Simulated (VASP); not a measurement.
# Au (Cmcm) in VASP: single point with PBE

Aim: the single point of Au with PBE.

Everything below comes from runs of VASP 6.6.1. Logs are shortened: lines on timing, memory, paths and dates and some standing lists are left out, and cuts for length are marked.

**1. The structure**

Symmetry: Cmcm, No. 63, orthorhombic system. The conventional cell has a = 2.881 Å, b = 5.217 Å, c = 4.697 Å, α = 90.00°, β = 90.00°, γ = 90.00°. Au (site symmetry m2m) has 12 Au at 2.88 to 2.98 Å as nearest neighbours.

This isn't the form of Au at room conditions, which is fcc.

**2. Single point, PBE, non-collinear spin, zero start, spin-orbit coupling**

INCAR

```
  ALGO = Normal
  EDIFF = 1E-6
  ENCUT = 520
  GGA = PE
  GGA_COMPAT = False
  ISIF = 2
  ISMEAR = -1
  LASPH = True
  LCHARG = False
  LMAXMIX = 4
  LORBIT = 11
  LORBMOM = True
  LREAL = False
  LSORBIT = True
  LWAVE = False
  MAGMOM = 0 0 0 0 0 0
  NBANDS = 34
  NELM = 150
  PREC = Accurate
  SIGMA = 0.05
```

KPOINTS

```
k-points
0
Gamma
  8 8 5
```

POSCAR

```
Au
1.0
    1.4404122000     -2.6086382200      0.0000000000
    1.4404122000      2.6086382200      0.0000000000
    0.0000000000      0.0000000000      4.6974428300
Au
2
Direct
    0.6653279700      0.3346720300      0.2500000000
    0.3346720300      0.6653279700      0.7500000000
```

Potentials or basis: VASP PAW PBE potentials, release 64 (Au).

Launch:

```console
$ cat potpaw_PBE.64/Au/POTCAR > POTCAR
$ mpirun -np 1 vasp_ncl > vasp.out
```

OUTCAR:

```text
EDIFF = 1E-6
   ENCUT = 520
   GGA = PE
   ISIF = 2
   ISMEAR = -1
   LASPH = True
   LORBIT = 11
   LREAL = False
   LSORBIT = True
   NELM = 150
   PREC = Accurate

 ion  position               nearest neighbor table
   1  0.665  0.335  0.250-   2 2.89   2 2.89   2 2.89   2 2.89   2 2.91   2 2.91
   2  0.335  0.665  0.750-   1 2.89   1 2.89   1 2.89   1 2.89   1 2.91   1 2.91

  LATTYP: Found a base centered orthorhombic cell.
 ALAT       =     2.8808244000
 B/A-ratio  =     1.8110359104
 C/A-ratio  =     1.6305897819

  Lattice vectors:

 A1 = (   1.4404122000,  -2.6086382200,   0.0000000000)
 A2 = (   1.4404122000,   2.6086382200,   0.0000000000)
 A3 = (   0.0000000000,   0.0000000000,   4.6974428300)

Analysis of symmetry for initial positions (statically):
=====================================================================
 Subroutine PRICEL returns:
 Original cell was already a primitive cell.

 Routine SETGRP: Setting up the symmetry group for a
 base centered orthorhombic supercell.

 Subroutine GETGRP returns: Found  8 space group operations
 (whereof  4 operations were pure point group operations)
 out of a pool of  8 trial point group operations.

The static configuration has the point symmetry C_2h.
 The point group associated with its full space group is D_2h.

Analysis of symmetry for dynamics (positions and initial velocities):
=====================================================================
 Subroutine PRICEL returns:
 Original cell was already a primitive cell.

 Routine SETGRP: Setting up the symmetry group for a
 base centered orthorhombic supercell.

 Subroutine GETGRP returns: Found  8 space group operations
 (whereof  4 operations were pure point group operations)
 out of a pool of  8 trial point group operations.

The dynamic configuration has the point symmetry C_2h.
 The point group associated with its full space group is D_2h.

Analysis of structural, dynamic, and magnetic symmetry:
=====================================================================
 Subroutine PRICEL returns:
 Original cell was already a primitive cell.

 Routine SETGRP: Setting up the symmetry group for a
 base centered orthorhombic supercell.

 Subroutine GETGRP returns: Found  8 space group operations
 (whereof  4 operations were pure point group operations)
 out of a pool of  8 trial point group operations.

The overall configuration has the point symmetry C_2h.
 The point group associated with its full space group is D_2h.

 Subroutine INISYM returns: Found  8 space group operations
 (whereof  4 operations are pure point group operations),
 and found     1 'primitive' translations
[... 1068 lines left out ...]
    total drift:                                0.000000      0.000000     -0.000000

  FREE ENERGIE OF THE ION-ELECTRON SYSTEM (eV)
  ---------------------------------------------------
  free  energy   TOTEN  =        -6.9412775125 eV

  energy  without entropy=       -6.9318282664  energy(sigma->0) =       -6.93655289

 orbital moment (x)

 # of ion     p       d       tot
 ----------------------------------------
  1        -0.000   0.000  -0.000
  2        -0.000   0.000  -0.000
 ----------------------------------------
           -0.000   0.000  -0.000

 orbital moment (y)

 # of ion     p       d       tot
 ----------------------------------------
  1         0.000  -0.000  -0.000
  2         0.000  -0.000  -0.000
 ----------------------------------------
            0.000  -0.000  -0.000

 orbital moment (z)

 # of ion     p       d       tot
 ----------------------------------------
  1         0.000   0.000   0.000
  2         0.000   0.000   0.000
 ----------------------------------------
            0.000   0.000   0.000

 Spin-Orbit-Coupling matrix elements

 Ion:    1  E_soc:     -0.5786770
 l=   1
     0.0000000    -0.0247777    -0.0245013
    -0.0247777     0.0000000    -0.0253802
    -0.0245013    -0.0253802     0.0000000
 l=   2
     0.0000000    -0.0136372     0.0000000    -0.0135379    -0.0578010
    -0.0136372     0.0000000    -0.0433152    -0.0137381    -0.0139460
     0.0000000    -0.0433152     0.0000000    -0.0438610     0.0000000
    -0.0135379    -0.0137381    -0.0438610     0.0000000    -0.0148429
    -0.0578010    -0.0139460     0.0000000    -0.0148429     0.0000000
 l=   3
     0.0000000     0.0000000     0.0000000     0.0000000     0.0000000     0.0000000     0.0000000
     0.0000000     0.0000000     0.0000000     0.0000000     0.0000000     0.0000000     0.0000000
     0.0000000     0.0000000     0.0000000     0.0000000     0.0000000     0.0000000     0.0000000
     0.0000000     0.0000000     0.0000000     0.0000000     0.0000000     0.0000000     0.0000000
     0.0000000     0.0000000     0.0000000     0.0000000     0.0000000     0.0000000     0.0000000
     0.0000000     0.0000000     0.0000000     0.0000000     0.0000000     0.0000000     0.0000000
     0.0000000     0.0000000     0.0000000     0.0000000     0.0000000     0.0000000     0.0000000

 Ion:    2  E_soc:     -0.5786770
 l=   1
     0.0000000    -0.0247777    -0.0245013
    -0.0247777     0.0000000    -0.0253802
    -0.0245013    -0.0253802     0.0000000
 l=   2
     0.0000000    -0.0136372     0.0000000    -0.0135379    -0.0578010
    -0.0136372     0.0000000    -0.0433152    -0.0137381    -0.0139460
     0.0000000    -0.0433152     0.0000000    -0.0438610     0.0000000
    -0.0135379    -0.0137381    -0.0438610     0.0000000    -0.0148429
    -0.0578010    -0.0139460     0.0000000    -0.0148429     0.0000000
 l=   3
     0.0000000     0.0000000     0.0000000     0.0000000     0.0000000     0.0000000     0.0000000
     0.0000000     0.0000000     0.0000000     0.0000000     0.0000000     0.0000000     0.0000000
     0.0000000     0.0000000     0.0000000     0.0000000     0.0000000     0.0000000     0.0000000
     0.0000000     0.0000000     0.0000000     0.0000000     0.0000000     0.0000000     0.0000000
     0.0000000     0.0000000     0.0000000     0.0000000     0.0000000     0.0000000     0.0000000
     0.0000000     0.0000000     0.0000000     0.0000000     0.0000000     0.0000000     0.0000000
     0.0000000     0.0000000     0.0000000     0.0000000     0.0000000     0.0000000     0.0000000

 total charge

# of ion       s       p       d       tot
------------------------------------------
    1        0.535   0.342   8.738   9.615
    2        0.535   0.342   8.738   9.615
--------------------------------------------------
tot          1.069   0.684  17.477  19.231

 magnetization (x)

# of ion       s       p       d       tot
------------------------------------------
    1        0.000   0.000   0.000   0.000
    2        0.000   0.000   0.000   0.000
--------------------------------------------------
tot          0.000   0.000   0.000   0.000

 magnetization (y)

# of ion       s       p       d       tot
------------------------------------------
    1        0.000   0.000   0.000   0.000
    2        0.000   0.000   0.000   0.000
--------------------------------------------------
tot          0.000   0.000   0.000   0.000

 magnetization (z)

# of ion       s       p       d       tot
------------------------------------------
    1        0.000   0.000   0.000   0.000
    2        0.000   0.000   0.000   0.000
--------------------------------------------------
tot          0.000   0.000   0.000   0.000
```

stdout:

```text
POSCAR found type information on POSCAR Au
 POSCAR found :  1 types and       2 ions
 scaLAPACK will be used
 LDA part: xc-table for (Slater+PW92), standard interpolation
 POSCAR, INCAR and KPOINTS ok, starting setup
 FFT: planning ... GRIDC
 FFT: planning ... GRID_SOFT
 FFT: planning ... GRID
 WAVECAR not read
 entering main loop
```

Wall time 85 s (1 thread of Intel Xeon Platinum 8488C (Sapphire Rapids), shared host); peak memory 0.29 GiB.

Results:

| Item | Value |
| --- | --- |
| Free energy | -6.9413 eV |
| Pressure | 2.1 GPa |
| Largest force | 0.042 eV/Å |
| Net moment | 0.00 μB per cell |
| Valence electrons inside the program's atomic spheres | Au 9.62 |

Forces in eV/Å, atoms in the order of the input:
```
Au   0.000  0.042  0.000
Au   0.000 -0.042  0.000
```

Stress tensor (GPa, compression positive):
```
0.19 0.00 0.00
0.00 1.39 0.00
0.00 0.00 4.67
```

Moments on the atoms (μB; x, y, z):
```
Au  0.00 0.00 0.00
Au  0.00 0.00 0.00
```
